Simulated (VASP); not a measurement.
# CdS in VASP: notebook

Runs on CdS. Level: PBEsol. Tasks: single point, relaxation of the atoms.

All numbers are computed with VASP 6.6.1; they aren't measurements. Logs are shortened: lines on timing, memory, paths and dates and some standing lists are left out, and cuts for length are marked.

**1. The cell of the first run**

Symmetry: P6_3mc, No. 186, hexagonal system. The conventional cell has a = 4.150 Å, b = 4.150 Å, c = 6.703 Å, α = 90.00°, β = 90.00°, γ = 120.00°. Within 3.3 Å of Cd (site symmetry 3m) lie 4 S at 2.53 to 2.54 Å. Within 3.3 Å of S (site symmetry 3m) lie 4 Cd at 2.53 to 2.54 Å.

**2. Single point, PBEsol, non-collinear spin, zero start, spin-orbit coupling (strain zz of -0.005, then relaxed in part)**

INCAR reads:

```
PREC = Accurate
ENCUT = 520
EDIFF = 1E-6
ISMEAR = 0
SIGMA = 0.01
LREAL = F
LASPH = T
NELM = 150
ALGO = Normal
ISIF = 2
LWAVE = F
LCHARG = T
LNONCOLLINEAR = T
MAGMOM = 0 0 0 0 0 0 0 0 0 0 0 0
LORBIT = 11
LSORBIT = T
GGA_COMPAT = F
LORBMOM = T
GGA = PS
LVHAR = T
NBANDS = 50
```

KPOINTS reads:

```
regular mesh
0
Gamma
  6 6 4
```

POSCAR reads:

```
CdS
1.0
    4.1499997542      0.0000000000      0.0000000000
   -2.0749998771      3.5940052129      0.0000000000
    0.0000000000      0.0000000000      6.7033150000
Cd S
2 2
Direct
    0.3333333333      0.6666666667     -0.0015930087
    0.6666666667      0.3333333333      0.4984069913
    0.3333333333      0.6666666667      0.3765930087
    0.6666666667      0.3333333333      0.8765930087
```

Potentials or basis: VASP PAW PBE potentials, release 64 (Cd, S).

Started as:

```sh
> cat potpaw_PBE.64/Cd/POTCAR potpaw_PBE.64/S/POTCAR > POTCAR
> mpirun -np 1 vasp_ncl > vasp.out
```

OUTCAR:

```text
PREC = Accurate
   ENCUT = 520
   EDIFF = 1E-6
   ISMEAR = 0
   LREAL = F
   LASPH = T
   NELM = 150
   ISIF = 2
   LNONCOLLINEAR = T
   LORBIT = 11
   LSORBIT = T
   GGA = PS

 ion  position               nearest neighbor table
   1  0.333  0.667  0.998-   4 2.53   4 2.53   4 2.53   3 2.54
   2  0.667  0.333  0.498-   3 2.53   3 2.53   3 2.53   4 2.54
   3  0.333  0.667  0.377-   2 2.53   2 2.53   2 2.53   1 2.54
   4  0.667  0.333  0.877-   1 2.53   1 2.53   1 2.53   2 2.54

  LATTYP: Found a hexagonal cell.
 ALAT       =     4.1499997542
 C/A-ratio  =     1.6152567222

  Lattice vectors:

 A1 = (   4.1499997542,   0.0000000000,   0.0000000000)
 A2 = (  -2.0749998771,   3.5940052129,   0.0000000000)
 A3 = (   0.0000000000,   0.0000000000,   6.7033150000)

Analysis of symmetry for initial positions (statically):
=====================================================================
 Subroutine PRICEL returns:
 Original cell was already a primitive cell.

 Routine SETGRP: Setting up the symmetry group for a
 hexagonal supercell.

 Subroutine GETGRP returns: Found 12 space group operations
 (whereof  6 operations were pure point group operations)
 out of a pool of 24 trial point group operations.

The static configuration has the point symmetry C_3v.
 The point group associated with its full space group is C_6v.

Analysis of symmetry for dynamics (positions and initial velocities):
=====================================================================
 Subroutine PRICEL returns:
 Original cell was already a primitive cell.

 Routine SETGRP: Setting up the symmetry group for a
 hexagonal supercell.

 Subroutine GETGRP returns: Found 12 space group operations
 (whereof  6 operations were pure point group operations)
 out of a pool of 24 trial point group operations.

The dynamic configuration has the point symmetry C_3v.
 The point group associated with its full space group is C_6v.

Analysis of structural, dynamic, and magnetic symmetry:
=====================================================================
 Subroutine PRICEL returns:
 Original cell was already a primitive cell.

 Routine SETGRP: Setting up the symmetry group for a
 hexagonal supercell.

 Subroutine GETGRP returns: Found 12 space group operations
 (whereof  6 operations were pure point group operations)
 out of a pool of 24 trial point group operations.

The overall configuration has the point symmetry C_3v.
 The point group associated with its full space group is C_6v.

 Subroutine INISYM returns: Found 12 space group operations
 (whereof  6 operations are pure point group operations),
 and found     1 'primitive' translations

----------------------------------------------------------------------------------------

                                     Primitive cell

  volume of cell :      99.9808

  direct lattice vectors                    reciprocal lattice vectors
     4.149999754  0.000000000  0.000000000     0.240963870  0.139120555  0.000000000
    -2.074999877  3.594005213  0.000000000     0.000000000  0.278241110  0.000000000
     0.000000000  0.000000000  6.703315000     0.000000000  0.000000000  0.149179921

  length of vectors
     4.149999754  4.149999754  6.703315000     0.278241110  0.278241110  0.149179921

  position of ions in fractional coordinates (direct lattice)
     0.333333333  0.666666667  0.998406991
     0.666666667  0.333333333  0.498406991
     0.333333333  0.666666667  0.376593009
     0.666666667  0.333333333  0.876593009

  ion indices of the primitive-cell ions
   primitive index   ion index
                 1           1
                 2           2
                 3           3
                 4           4

----------------------------------------------------------------------------------------

 KPOINTS: regular mesh

Automatic generation of k-mesh.
 Grid dimensions read from file:
 generate k-points for:    6    6    4

 Generating k-lattice:

  Cartesian coordinates                     Fractional coordinates (reciprocal lattice)
     0.040160645  0.023186759  0.000000000     0.166666667  0.000000000  0.000000000
     0.000000000  0.046373518  0.000000000     0.000000000  0.166666667  0.000000000
     0.000000000  0.000000000  0.037294980     0.000000000  0.000000000  0.250000000

  Length of vectors
     0.046373518  0.046373518  0.037294980

  Shift w.r.t. Gamma in fractional coordinates (k-lattice)
     0.000000000  0.000000000  0.000000000

[... 59 lines left out ...]
   TEBEG  =    0.0;   TEEND  =   0.0 temperature during run
   PSTRESS=    0.0 pullay stress
   NELECT =      36.0000    total number of electrons
   NUPDOWN=      -1.0000    fix difference up-down
   EMIN   =  10.00;   EMAX   =-10.00  energy-range for DOS
   EFERMI =   0.00;   METHOD = LEGACY
   ISMEAR =     0;   SIGMA  =   0.01  broadening in eV -4-tet -1-fermi 0-gaus
   EFERMI_NEDOS =   21; number of points for ismear=-14 and -15
   IALGO  =     38    algorithm
   IMIX   =      4    mixing-type and parameters
     AMIX     =   0.40;   BMIX     =  1.00
     AMIX_MAG =   1.60;   BMIX_MAG =  1.00
  volume/ion in A,a.u.               =      25.00       168.68
  Fermi-wavevector in a.u.,A,eV,Ry     =   1.164672  2.200910 18.455762  1.356460
  Thomas-Fermi vector in A             =   2.301207
   LORBIT       =     11    0 simple, 1 ext, 2 COOP (PROOUT), +10 PAW based schemes
   GGA     = PS    functional components
   LHFCALC =     F    Hartree Fock is set to
   AEXX    =    0.0000 exact exchange contribution
   IVDW    =     0    specifies the selected vdW correction
   LEPSILON=     F    determine dielectric tensor
   LRPA    =     F    only Hartree local field effects (RPA)
 Gauss-broadening in eV      SIGMA  =   0.01
  energy-cutoff  :      520.00
  volume of cell :       99.98
 maximum number of plane-waves:      5438
   NGX = 15   NGY = 15   NGZ = 25

 number of electron      36.0000000 magnetization       0.0000000      0.0000000      0.0000000

 number of electron      36.0000000 magnetization      -0.0000000     -0.0000000     -0.0000000

 number of electron      36.0000000 magnetization      -0.0000000     -0.0000000      0.0000000

 Free energy of the ion-electron system (eV)
  ---------------------------------------------------
  ext. energy  EPLUGINS =         0.00000000
  ---------------------------------------------------
  free energy    TOTEN  =       -13.68934386 eV

  energy without entropy =      -13.68934386  energy(sigma->0) =      -13.68934386

 E-fermi :   1.2439     XC(G=0):  -9.3343

 val. band max:        1.1511469631   @ k =   0.0000   0.0000   0.0000
 cond. band min:       2.2203565040   @ k =   0.0000   0.0000   0.0000
 fundamental gap:      1.0692095410
 Fermi energy:         1.2438908544

 k-point     1 :       0.0000    0.0000    0.0000
  band No.  band energies     occupation
      1     -11.1965      1.00000
      2     -11.1965      1.00000
      3     -10.7554      1.00000
      4     -10.7554      1.00000
      5      -6.8162      1.00000
      6      -6.8162      1.00000
[... 1213 lines left out ...]
     47       8.4913      0.00000
     48       8.4913      0.00000

 [... further k-points ...]

 [bands above 48 left out]

------------------------ aborting loop because EDIFF is reached ----------------------------------------

  FORCE on cell =-STRESS in cart. coord.  units (eV):
  Direction    XX          YY          ZZ          XY          YZ          ZX
  --------------------------------------------------------------------------------------
  -------------------------------------------------------------------------------------
  Total       -0.2834604     -0.2834604     -0.0658633      0.0000000     -0.0000000      0.0000000
  in kB       -4.5424126     -4.5424126     -1.0554499      0.0000000     -0.0000000      0.0000000
  external PRESSURE =      -3.3800917 kB  Pullay stress =       0.0000000 kB

 VOLUME and BASIS-vectors are now :
 -----------------------------------------------------------------------------
  energy-cutoff  :      520.00
  volume of cell :       99.98
      direct lattice vectors                 reciprocal lattice vectors
     4.149999754  0.000000000  0.000000000     0.240963870  0.139120555  0.000000000
    -2.074999877  3.594005213  0.000000000     0.000000000  0.278241110  0.000000000
     0.000000000  0.000000000  6.703315000     0.000000000  0.000000000  0.149179921

 POSITION                                       TOTAL-FORCE (eV/Angst)
 -----------------------------------------------------------------------------------
     -0.00000      2.39600      6.69264        -0.000000      0.000000     -0.000207
      2.07500      1.19800      3.34098         0.000000     -0.000000     -0.000207
     -0.00000      2.39600      2.52442        -0.000000     -0.000000      0.000207
      2.07500      1.19800      5.87608         0.000000      0.000000      0.000207
 -----------------------------------------------------------------------------------
    total drift:                               -0.000000      0.000000     -0.000366

  FREE ENERGIE OF THE ION-ELECTRON SYSTEM (eV)
  ---------------------------------------------------
  free  energy   TOTEN  =       -13.6893438579 eV

  energy  without entropy=      -13.6893438579  energy(sigma->0) =      -13.68934386

 orbital moment (x)

 # of ion     p       d       tot
 ----------------------------------------
  1         0.000  -0.000  -0.000
  2        -0.000   0.000   0.000
  3        -0.000   0.000  -0.000
  4         0.000   0.000   0.000
 ----------------------------------------
            0.000   0.000   0.000

 orbital moment (y)

 # of ion     p       d       tot
 ----------------------------------------
  1         0.000   0.000   0.000
  2         0.000   0.000   0.000
  3        -0.000   0.000  -0.000
  4         0.000   0.000   0.000
 ----------------------------------------
           -0.000   0.000   0.000

 orbital moment (z)

 # of ion     p       d       tot
 ----------------------------------------
  1        -0.000   0.000   0.000
  2         0.000  -0.000  -0.000
  3         0.000   0.000   0.000
  4         0.000   0.000   0.000
 ----------------------------------------
           -0.000   0.000   0.000

 Spin-Orbit-Coupling matrix elements

 Ion:    1  E_soc:     -0.0572648
 l=   1
     0.0000000    -0.0024903    -0.0025122
    -0.0024903     0.0000000    -0.0024903
    -0.0025122    -0.0024903     0.0000000
 l=   2
     0.0000000    -0.0014026     0.0000000    -0.0014026    -0.0056619
    -0.0014026     0.0000000    -0.0042384    -0.0013904    -0.0014026
     0.0000000    -0.0042384     0.0000000    -0.0042384     0.0000000
    -0.0014026    -0.0013904    -0.0042384     0.0000000    -0.0014026
    -0.0056619    -0.0014026     0.0000000    -0.0014026     0.0000000
 l=   3
     0.0000000     0.0000000     0.0000000     0.0000000     0.0000000     0.0000000     0.0000000
     0.0000000     0.0000000     0.0000000     0.0000000     0.0000000     0.0000000     0.0000000
     0.0000000     0.0000000     0.0000000     0.0000000     0.0000000     0.0000000     0.0000000
     0.0000000     0.0000000     0.0000000     0.0000000     0.0000000     0.0000000     0.0000000
[... 49 lines left out ...]
 l=   2
     0.0000000     0.0000000     0.0000000     0.0000000     0.0000000
     0.0000000     0.0000000     0.0000000     0.0000000     0.0000000
     0.0000000     0.0000000     0.0000000     0.0000000     0.0000000
     0.0000000     0.0000000     0.0000000     0.0000000     0.0000000
     0.0000000     0.0000000     0.0000000     0.0000000     0.0000000
 l=   3
     0.0000000     0.0000000     0.0000000     0.0000000     0.0000000     0.0000000     0.0000000
     0.0000000     0.0000000     0.0000000     0.0000000     0.0000000     0.0000000     0.0000000
     0.0000000     0.0000000     0.0000000     0.0000000     0.0000000     0.0000000     0.0000000
     0.0000000     0.0000000     0.0000000     0.0000000     0.0000000     0.0000000     0.0000000
     0.0000000     0.0000000     0.0000000     0.0000000     0.0000000     0.0000000     0.0000000
     0.0000000     0.0000000     0.0000000     0.0000000     0.0000000     0.0000000     0.0000000
     0.0000000     0.0000000     0.0000000     0.0000000     0.0000000     0.0000000     0.0000000

 total charge

# of ion       s       p       d       tot
------------------------------------------
    1        0.428   0.327   9.560  10.315
    2        0.428   0.327   9.560  10.315
    3        1.318   2.373   0.000   3.691
    4        1.318   2.373   0.000   3.691
--------------------------------------------------
tot          3.492   5.400  19.121  28.012

 magnetization (x)

# of ion       s       p       d       tot
------------------------------------------
    1        0.000  -0.000  -0.000  -0.000
    2        0.000   0.000   0.000   0.000
    3        0.000  -0.000   0.000  -0.000
    4       -0.000   0.000   0.000   0.000
--------------------------------------------------
tot         -0.000   0.000  -0.000   0.000

 magnetization (y)

# of ion       s       p       d       tot
------------------------------------------
    1        0.000   0.000  -0.000  -0.000
    2        0.000   0.000  -0.000  -0.000
    3        0.000   0.000   0.000   0.000
    4        0.000   0.000   0.000   0.000
--------------------------------------------------
tot          0.000   0.000  -0.000   0.000

 magnetization (z)

# of ion       s       p       d       tot
------------------------------------------
    1        0.000   0.000   0.000   0.000
    2        0.000  -0.000  -0.000  -0.000
    3        0.000   0.000   0.000   0.000
    4        0.000   0.000   0.000   0.000
--------------------------------------------------
tot          0.000   0.000   0.000   0.000
```

Run time: 2.9 min. Hardware: 1 thread of Intel Xeon 6975P-C (Granite Rapids), shared host; peak memory 0.5 GiB.

What came out:

| Quantity | Value |
| --- | --- |
| Free energy | -13.6893 eV |
| Pressure | -0.3 GPa |
| Net moment | 0.00 μB per cell |
| Valence electrons inside the program's atomic spheres | Cd 10.31; S 3.69 |

Moments on the atoms (μB; x, y, z):
```
Cd  0.00 0.00 0.00
Cd  0.00 0.00 0.00
S   0.00 0.00 0.00
S   0.00 0.00 0.00
```

Caveat: the cell differs from its parent crystal (strain zz of -0.005, then relaxed in part); the PAW data sets were made with another functional, which shifts forces and pressure a little.

**3. Relaxation of the atoms, PBEsol (strain xx of +0.005)**

INCAR reads:

```
SYSTEM = CdS
PREC = Accurate
ENCUT = 520
EDIFF = 1E-6
ISMEAR = 0
SIGMA = 0.01
LREAL = .False.
LASPH = .True.
NELM = 100
ALGO = Normal
ISIF = 2
LWAVE = .False.
LCHARG = .False.
GGA = PS
IBRION = 2
NSW = 50
EDIFFG = -0.002
```

KPOINTS reads:

```
regular mesh
0
Gamma
  6 6 4
  0 0 0
```

POSCAR reads:

```
CdS
1.0
    4.1444775179      0.0000000000      0.0000000000
   -2.0722387590      3.5713659860      0.0000000000
    0.0000000000      0.0000000000      6.7097002086
Cd S
2 2
Direct
    0.3333333333      0.6666666667     -0.0007744916
    0.6666666667      0.3333333333      0.4992255084
    0.3333333333      0.6666666667      0.3757744916
    0.6666666667      0.3333333333      0.8757744916
```

Potentials or basis: VASP PAW PBE potentials, release 64 (Cd, S).

Started as:

```sh
> cat potpaw_PBE.64/Cd/POTCAR potpaw_PBE.64/S/POTCAR > POTCAR
> mpirun -np 1 vasp_std > vasp.out
```

OUTCAR:

```text
SYSTEM = CdS
   PREC = Accurate
   ENCUT = 520
   EDIFF = 1E-6
   ISMEAR = 0
   LREAL = .False.
   LASPH = .True.
   NELM = 100
   ISIF = 2
   GGA = PS
   IBRION = 2
   NSW = 50
   EDIFFG = -0.002

 ion  position               nearest neighbor table
   1  0.333  0.667  0.999-   4 2.52   3 2.53   4 2.53   4 2.53
   2  0.667  0.333  0.499-   3 2.52   4 2.53   3 2.53   3 2.53
   3  0.333  0.667  0.376-   2 2.52   1 2.53   2 2.53   2 2.53
   4  0.667  0.333  0.876-   1 2.52   2 2.53   1 2.53   1 2.53

  Warning from LATTYP: Monoclinic adjustment (A1->A3, A2->A1, A3->A2)!
  LATTYP: Found a base centered orthorhombic cell.
 ALAT       =     4.1444775179
 B/A-ratio  =     1.7234336394
 C/A-ratio  =     1.6189495973

[... 262 lines left out ...]

 number of electron      35.9999996 magnetization

 Free energy of the ion-electron system (eV)
  ---------------------------------------------------
  ext. energy  EPLUGINS =         0.00000000
  ---------------------------------------------------
  free energy    TOTEN  =       -13.63076199 eV

  energy without entropy =      -13.63076199  energy(sigma->0) =      -13.63076199

 E-fermi :   1.3095     XC(G=0):  -9.3657

 val. band max:        1.2099703931   @ k =   0.0000   0.0000   0.0000
 cond. band min:       2.2910557783   @ k =   0.0000   0.0000   0.0000
 fundamental gap:      1.0810853852
 Fermi energy:         1.3095297509

 k-point     1 :       0.0000    0.0000    0.0000
  band No.  band energies     occupation
      1     -11.1786      2.00000
      2     -10.7322      2.00000
      3      -6.5009      2.00000
      4      -6.4968      2.00000
      5      -6.4930      2.00000
      6      -6.4110      2.00000
[... 589 lines left out ...]
     21       6.5281      0.00000
     22       6.9631      0.00000

 [... further k-points ...]
[... 5 lines left out ...]
  --------------------------------------------------------------------------------------
  -------------------------------------------------------------------------------------
  Total       -0.0165409      0.0880623      0.1125260     -0.0000000      0.0000000      0.0000000
  in kB       -0.2668471      1.4206709      1.8153324     -0.0000000      0.0000000      0.0000000
  external PRESSURE =       0.9897187 kB  Pullay stress =       0.0000000 kB
[... 19 lines left out ...]
  FREE ENERGIE OF THE ION-ELECTRON SYSTEM (eV)
  ---------------------------------------------------
  free  energy   TOTEN  =       -13.6307619869 eV

  energy  without entropy=      -13.6307619869  energy(sigma->0) =      -13.63076199

 reached required accuracy - stopping structural energy minimisation
```

Run time: 89 s. Hardware: 1 thread of Intel Xeon Platinum 8375C at 2.90GHz (Ice Lake), shared host; peak memory 0.26 GiB.

What came out:

```
Free energy               : -13.6308 eV
Energy gained by relaxing : 0.1 meV/atom
Ionic steps               : 3
Pressure after relaxing   : 0.1 GPa
Band gap on the k mesh    : 1.08 eV
```

The path:
```csv
step,energy change (eV),largest force (eV/Å),pressure (GPa)
1,0.0000,0.0379,0.08
2,-0.0002,0.0186,0.10
3,-0.0002,0.0020,0.10
```

Final structure:
```xyz
4
Lattice="4.1445 0.0000 0.0000 -2.0722 3.5714 0.0000 0.0000 0.0000 6.7097" Properties=species:S:1:pos:R:3 pbc="T T T"
Cd    0.0000    2.3783    6.7029
Cd    2.0722    1.1930    3.3480
S     0.0000    2.3777    2.5230
S     2.0722    1.1936    5.8778
```

Caveat: the cell differs from its parent crystal (strain xx of +0.005); the PAW data sets were made with another functional, which shifts forces and pressure a little.
